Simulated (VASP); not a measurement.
# SrNbO3 (Pm-3m) in VASP: a series of runs, part 2 of 2

VASP 6.6.1. Earlier steps stand in the parts before.

## Step 3: Relaxation of cell and atoms, LDA

This run uses another cell than the first one, of 13.48 Å³/atom.

INCAR

```
SYSTEM = SrNbO3
  PREC = Accurate
  ENCUT = 600
  EDIFF = 1E-7
  ISMEAR = -1
  SIGMA = 0.3
  LREAL = .FALSE.
  LASPH = .TRUE.
  NELM = 120
  ALGO = Normal
  ISIF = 3
  LWAVE = .FALSE.
  LCHARG = .FALSE.
  IBRION = 2
  NSW = 80
  EDIFFG = -0.001
  GGA_COMPAT = .FALSE.
  NELMIN = 4
```

KPOINTS

```
Automatic mesh
0
G
  4 4 4
  0 0 0
```

POSCAR

```
SrNbO3
1.0
    4.0696900000      0.0000000000      0.0000000000
    0.0000000000      4.0696900000      0.0000000000
    0.0000000000      0.0000000000      4.0696900000
Sr Nb O
1 1 3
Direct
    0.5000000000      0.5000000000      0.5000000000
    0.0000000000      0.0000000000      0.0000000000
    0.0000000000      0.5000000000      0.0000000000
    0.0000000000      0.0000000000      0.5000000000
    0.5000000000      0.0000000000      0.0000000000
```

Potentials or basis: VASP PAW LDA potentials, release 64 (Sr_sv, Nb_sv, O).

Command:

```sh
$ cat potpaw_LDA.64/Sr_sv/POTCAR potpaw_LDA.64/Nb_sv/POTCAR potpaw_LDA.64/O/POTCAR > POTCAR
$ mpirun -np 1 vasp_std > vasp.out
```

OUTCAR:

```text
SYSTEM = SrNbO3
   PREC = Accurate
   ENCUT = 600
   EDIFF = 1E-7
   ISMEAR = -1
   LREAL = .FALSE.
   LASPH = .TRUE.
   NELM = 120
   ISIF = 3
   IBRION = 2
   NSW = 80
   EDIFFG = -0.001
   NELMIN = 4

 ion  position               nearest neighbor table
   1  0.500  0.500  0.500-   3 2.88   4 2.88   5 2.88   3 2.88   5 2.88   4 2.88   5 2.88   5 2.88
                             3 2.88   4 2.88   3 2.88   4 2.88   2 3.52   2 3.52   2 3.52   2 3.52
   2  0.000  0.000  0.000-   3 2.03   4 2.03   5 2.03   4 2.03   3 2.03   5 2.03   1 3.52   1 3.52
                             1 3.52   1 3.52   1 3.52   1 3.52   1 3.52   1 3.52
   3  0.000  0.500  0.000-   2 2.03   2 2.03   1 2.88   1 2.88   1 2.88   1 2.88
   4  0.000  0.000  0.500-   2 2.03   2 2.03   1 2.88   1 2.88   1 2.88   1 2.88
   5  0.500  0.000  0.000-   2 2.03   2 2.03   1 2.88   1 2.88   1 2.88   1 2.88

  LATTYP: Found a simple cubic cell.
 ALAT       =     4.0696900000

  Lattice vectors:

 A1 = (   4.0696900000,   0.0000000000,   0.0000000000)
 A2 = (   0.0000000000,   4.0696900000,   0.0000000000)
 A3 = (   0.0000000000,   0.0000000000,   4.0696900000)

Analysis of symmetry for initial positions (statically):
=====================================================================
 Subroutine PRICEL returns:
 Original cell was already a primitive cell.

 Routine SETGRP: Setting up the symmetry group for a
 simple cubic supercell.

 Subroutine GETGRP returns: Found 48 space group operations
 (whereof 48 operations were pure point group operations)
 out of a pool of 48 trial point group operations.

The static configuration has the point symmetry O_h .

Analysis of symmetry for dynamics (positions and initial velocities):
=====================================================================
 Subroutine PRICEL returns:
 Original cell was already a primitive cell.

 Routine SETGRP: Setting up the symmetry group for a
 simple cubic supercell.

 Subroutine GETGRP returns: Found 48 space group operations
 (whereof 48 operations were pure point group operations)
 out of a pool of 48 trial point group operations.

The dynamic configuration has the point symmetry O_h .

 Subroutine INISYM returns: Found 48 space group operations
 (whereof 48 operations are pure point group operations),
 and found     1 'primitive' translations

----------------------------------------------------------------------------------------

                                     Primitive cell

  volume of cell :      67.4037

  direct lattice vectors                    reciprocal lattice vectors
     4.069690000  0.000000000  0.000000000     0.245718961  0.000000000  0.000000000
     0.000000000  4.069690000  0.000000000     0.000000000  0.245718961  0.000000000
     0.000000000  0.000000000  4.069690000     0.000000000  0.000000000  0.245718961

  length of vectors
     4.069690000  4.069690000  4.069690000     0.245718961  0.245718961  0.245718961

  position of ions in fractional coordinates (direct lattice)
     0.500000000  0.500000000  0.500000000
     0.000000000  0.000000000  0.000000000
     0.000000000  0.500000000  0.000000000
     0.000000000  0.000000000  0.500000000
     0.500000000  0.000000000  0.000000000

  ion indices of the primitive-cell ions
   primitive index   ion index
                 1           1
                 2           2
                 3           3
                 4           4
                 5           5

----------------------------------------------------------------------------------------

 KPOINTS: Automatic mesh

Automatic generation of k-mesh.
 Grid dimensions read from file:
 generate k-points for:    4    4    4

 Generating k-lattice:

  Cartesian coordinates                     Fractional coordinates (reciprocal lattice)
     0.061429740  0.000000000  0.000000000     0.250000000  0.000000000  0.000000000
     0.000000000  0.061429740  0.000000000     0.000000000  0.250000000  0.000000000
     0.000000000  0.000000000  0.061429740     0.000000000  0.000000000  0.250000000

  Length of vectors
     0.061429740  0.061429740  0.061429740

  Shift w.r.t. Gamma in fractional coordinates (k-lattice)
     0.000000000  0.000000000  0.000000000

 Subroutine IBZKPT returns following result:
 ===========================================

 Found     10 irreducible k-points:

 Following reciprocal coordinates:
            Coordinates               Weight
  0.000000  0.000000  0.000000      1.000000
  0.250000  0.000000  0.000000      6.000000
  0.500000  0.000000  0.000000      3.000000
  0.250000  0.250000  0.000000     12.000000
  0.500000  0.250000  0.000000     12.000000
  0.500000  0.500000  0.000000      3.000000
  0.250000  0.250000  0.250000      8.000000
  0.500000  0.250000  0.250000     12.000000
  0.500000  0.500000  0.250000      6.000000
  0.500000  0.500000  0.500000      1.000000
   k-points           NKPTS =     10   k-points in BZ     NKDIM =     10   number of bands    NBANDS=     24
   number of dos      NEDOS =    301   number of ions     NIONS =      5
   total plane-waves  NPLWV =  46656
   dimension x,y,z NGX =    36 NGY =   36 NGZ =   36
   dimension x,y,z NGXF=    72 NGYF=   72 NGZF=   72
   ions per type =               1   1   3
   NGX,Y,Z   is equivalent  to a cutoff of  14.71, 14.71, 14.71 a.u.
   NGXF,Y,Z  is equivalent  to a cutoff of  29.41, 29.41, 29.41 a.u.
 SYSTEM =  SrNbO3
   PREC   = accura    normal or accurate (medium, high low for compatibility)
   ISTART =      0    job   : 0-new  1-cont  2-samecut
   ICHARG =      2    charge: 1-file 2-atom 10-const
   ISPIN  =      1    spin polarized calculation?
   LNONCOLLINEAR =      F non collinear calculations
   LSORBIT =      F    spin-orbit coupling
   LASPH  =      T    aspherical Exc in radial PAW
   ENCUT  =  600.0 eV  44.10 Ry    6.64 a.u.   8.13  8.13  8.13*2*pi/ulx,y,z
   NELM   =    120;   NELMIN=  4; NELMDL= -5     # of ELM steps
   EDIFF  = 0.1E-06   stopping-criterion for ELM
   LREAL  =      F    real-space projection
   EDIFFG = -.1E-02   stopping-criterion for IOM
   NSW    =     80    number of steps for IOM
   IBRION =      2    ionic relax: 0-MD 1-quasi-New 2-CG
   NFREE  =      1    steps in history (QN), initial steepest desc. (CG)
   ISIF   =      3    stress and relaxation
   ISYM   =      2    0-nonsym 1-usesym 2-fastsym
   POTIM  = 0.5000    time-step for ionic-motion
   TEBEG  =    0.0;   TEEND  =   0.0 temperature during run
   PSTRESS=    0.0 pullay stress
   NELECT =      41.0000    total number of electrons
   NUPDOWN=      -1.0000    fix difference up-down
   EMIN   =  10.00;   EMAX   =-10.00  energy-range for DOS
   EFERMI =   0.00;   METHOD = LEGACY
   ISMEAR =    -1;   SIGMA  =   0.30  broadening in eV -4-tet -1-fermi 0-gaus
   EFERMI_NEDOS =   21; number of points for ismear=-14 and -15
   IALGO  =     38    algorithm
   IMIX   =      4    mixing-type and parameters
     AMIX     =   0.40;   BMIX     =  1.00
     AMIX_MAG =   1.60;   BMIX_MAG =  1.00
  volume/ion in A,a.u.               =      13.48        90.97
  Fermi-wavevector in a.u.,A,eV,Ry     =   1.387101  2.621241 26.178283  1.924050
  Thomas-Fermi vector in A             =   2.511354
   LORBIT       =      0    0 simple, 1 ext, 2 COOP (PROOUT), +10 PAW based schemes
   GGA     = CA    functional components
   LHFCALC =     F    Hartree Fock is set to
   AEXX    =    0.0000 exact exchange contribution
   IVDW    =     0    specifies the selected vdW correction
   LEPSILON=     F    determine dielectric tensor
   LRPA    =     F    only Hartree local field effects (RPA)
 conjugate gradient relaxation of ions
 non-spin polarized calculation
  energy-cutoff  :      600.00
  volume of cell :       67.40
 maximum number of plane-waves:      2301
 NGX is ok and might be reduce to    36
   NGX = 17   NGY = 17   NGZ = 17

--------------------------------------- Ionic step        1  -------------------------------------------

 number of electron      40.9999988 magnetization

 Free energy of the ion-electron system (eV)
  ---------------------------------------------------
  ext. energy  EPLUGINS =         0.00000000
  ---------------------------------------------------
  free energy    TOTEN  =       -45.31085674 eV

  energy without entropy =      -44.87698190  energy(sigma->0) =      -45.09391932

------------------------ aborting loop because EDIFF is reached ----------------------------------------

  FORCE on cell =-STRESS in cart. coord.  units (eV):
  Direction    XX          YY          ZZ          XY          YZ          ZX
  --------------------------------------------------------------------------------------
  -------------------------------------------------------------------------------------
  Total       -4.1998740     -4.1998740     -4.1998740      0.0000000      0.0000000      0.0000000
  in kB      -99.8304097    -99.8304097    -99.8304097      0.0000000      0.0000000      0.0000000
  external PRESSURE =     -99.8304097 kB  Pullay stress =       0.0000000 kB
[... 219 lines left out ...]
  energy  without entropy=      -45.0158992457  energy(sigma->0) =      -45.22445794

--------------------------------------- Ionic step        7  -------------------------------------------

 number of electron      41.0000005 magnetization

 Free energy of the ion-electron system (eV)
  ---------------------------------------------------
  ext. energy  EPLUGINS =         0.00000000
  ---------------------------------------------------
  free energy    TOTEN  =       -45.43301656 eV

  energy without entropy =      -45.01591800  energy(sigma->0) =      -45.22446728

 E-fermi :   7.8808     XC(G=0): -11.7211

 val. band max:        6.8642543754   @ k =   0.5000   0.0000   0.0000
 cond. band min:       7.9676778864   @ k =   0.2500   0.0000   0.0000
 fundamental gap:      1.1034235111
 Fermi energy:         7.8807787200

 k-point     1 :       0.0000    0.0000    0.0000
  band No.  band energies     occupation
      1     -48.4483      2.00000
      2     -28.3636      2.00000
      3     -24.8578      2.00000
      4     -24.8578      2.00000
      5     -24.8578      2.00000
      6     -12.6201      2.00000
[... 291 lines left out ...]
  FREE ENERGIE OF THE ION-ELECTRON SYSTEM (eV)
  ---------------------------------------------------
  free  energy   TOTEN  =       -45.4330165586 eV

  energy  without entropy=      -45.0159179960  energy(sigma->0) =      -45.22446728

 reached required accuracy - stopping structural energy minimisation
```

Wall time 3 min (1 thread of Intel Xeon 8481C, shared host); peak memory 0.2 GiB.

What came out:

```yaml
Free_energy: -45.4330 eV
Relaxed_volume: 12.74 Å³/atom
Relaxed_cell: a = 3.993 Å, b = 3.993 Å, c = 3.993 Å, α = 90.00°, β = 90.00°, γ = 90.00°
Space_group_after_relaxing_to_0.1_Å: Pm-3m (No. 221)
Energy_gained_by_relaxing: 24.4 meV/atom
Ionic_steps: 7
Pressure_after_relaxing: 0.0 GPa
Band_gap_on_the_k_mesh: zero (an odd number of electrons rules out a gap without spin polarisation)
```

Step by step:
```
step  energy change (eV)  largest force (eV/Å)  pressure (GPa)  volume (Å³)
   1              0.0000                0.0000           -9.98        67.40
   2              0.0675                0.0000           15.59        59.54
   3             -0.1221                0.0000           -0.18        63.73
   4             -0.1222                0.0000            0.05        63.66
   5             -0.1222                0.0000           -0.05        63.69
   6             -0.1222                0.0000           -0.02        63.68
   7             -0.1222                0.0000            0.01        63.68
```

Final structure:
```cif
data_structure
_symmetry_space_group_name_H-M 'P 1'
_symmetry_Int_Tables_number 1
_cell_length_a 3.9932
_cell_length_b 3.9932
_cell_length_c 3.9932
_cell_angle_alpha 90.000
_cell_angle_beta 90.000
_cell_angle_gamma 90.000
_cell_volume 63.68
loop_
_atom_site_label
_atom_site_type_symbol
_atom_site_fract_x
_atom_site_fract_y
_atom_site_fract_z
_atom_site_occupancy
Sr1 Sr 0.50000 0.50000 0.50000 1
Nb1 Nb 0.00000 0.00000 0.00000 1
O1 O 0.00000 0.50000 0.00000 1
O2 O 0.00000 0.00000 0.50000 1
O3 O 0.50000 0.00000 0.00000 1
```

Caveat: the k points lie up to 0.39 Å⁻¹ apart in the final cell, too coarse for converged energies and pressures of a metal; the highest band is partly filled, so the run has too few bands; so wide a smearing shifts energies and pressures; an odd number of electrons without spin polarisation forces a metal; a magnetic or distorted state may lie lower.

The gap in the log of VASP goes by the Fermi energy; the results here count the filled bands.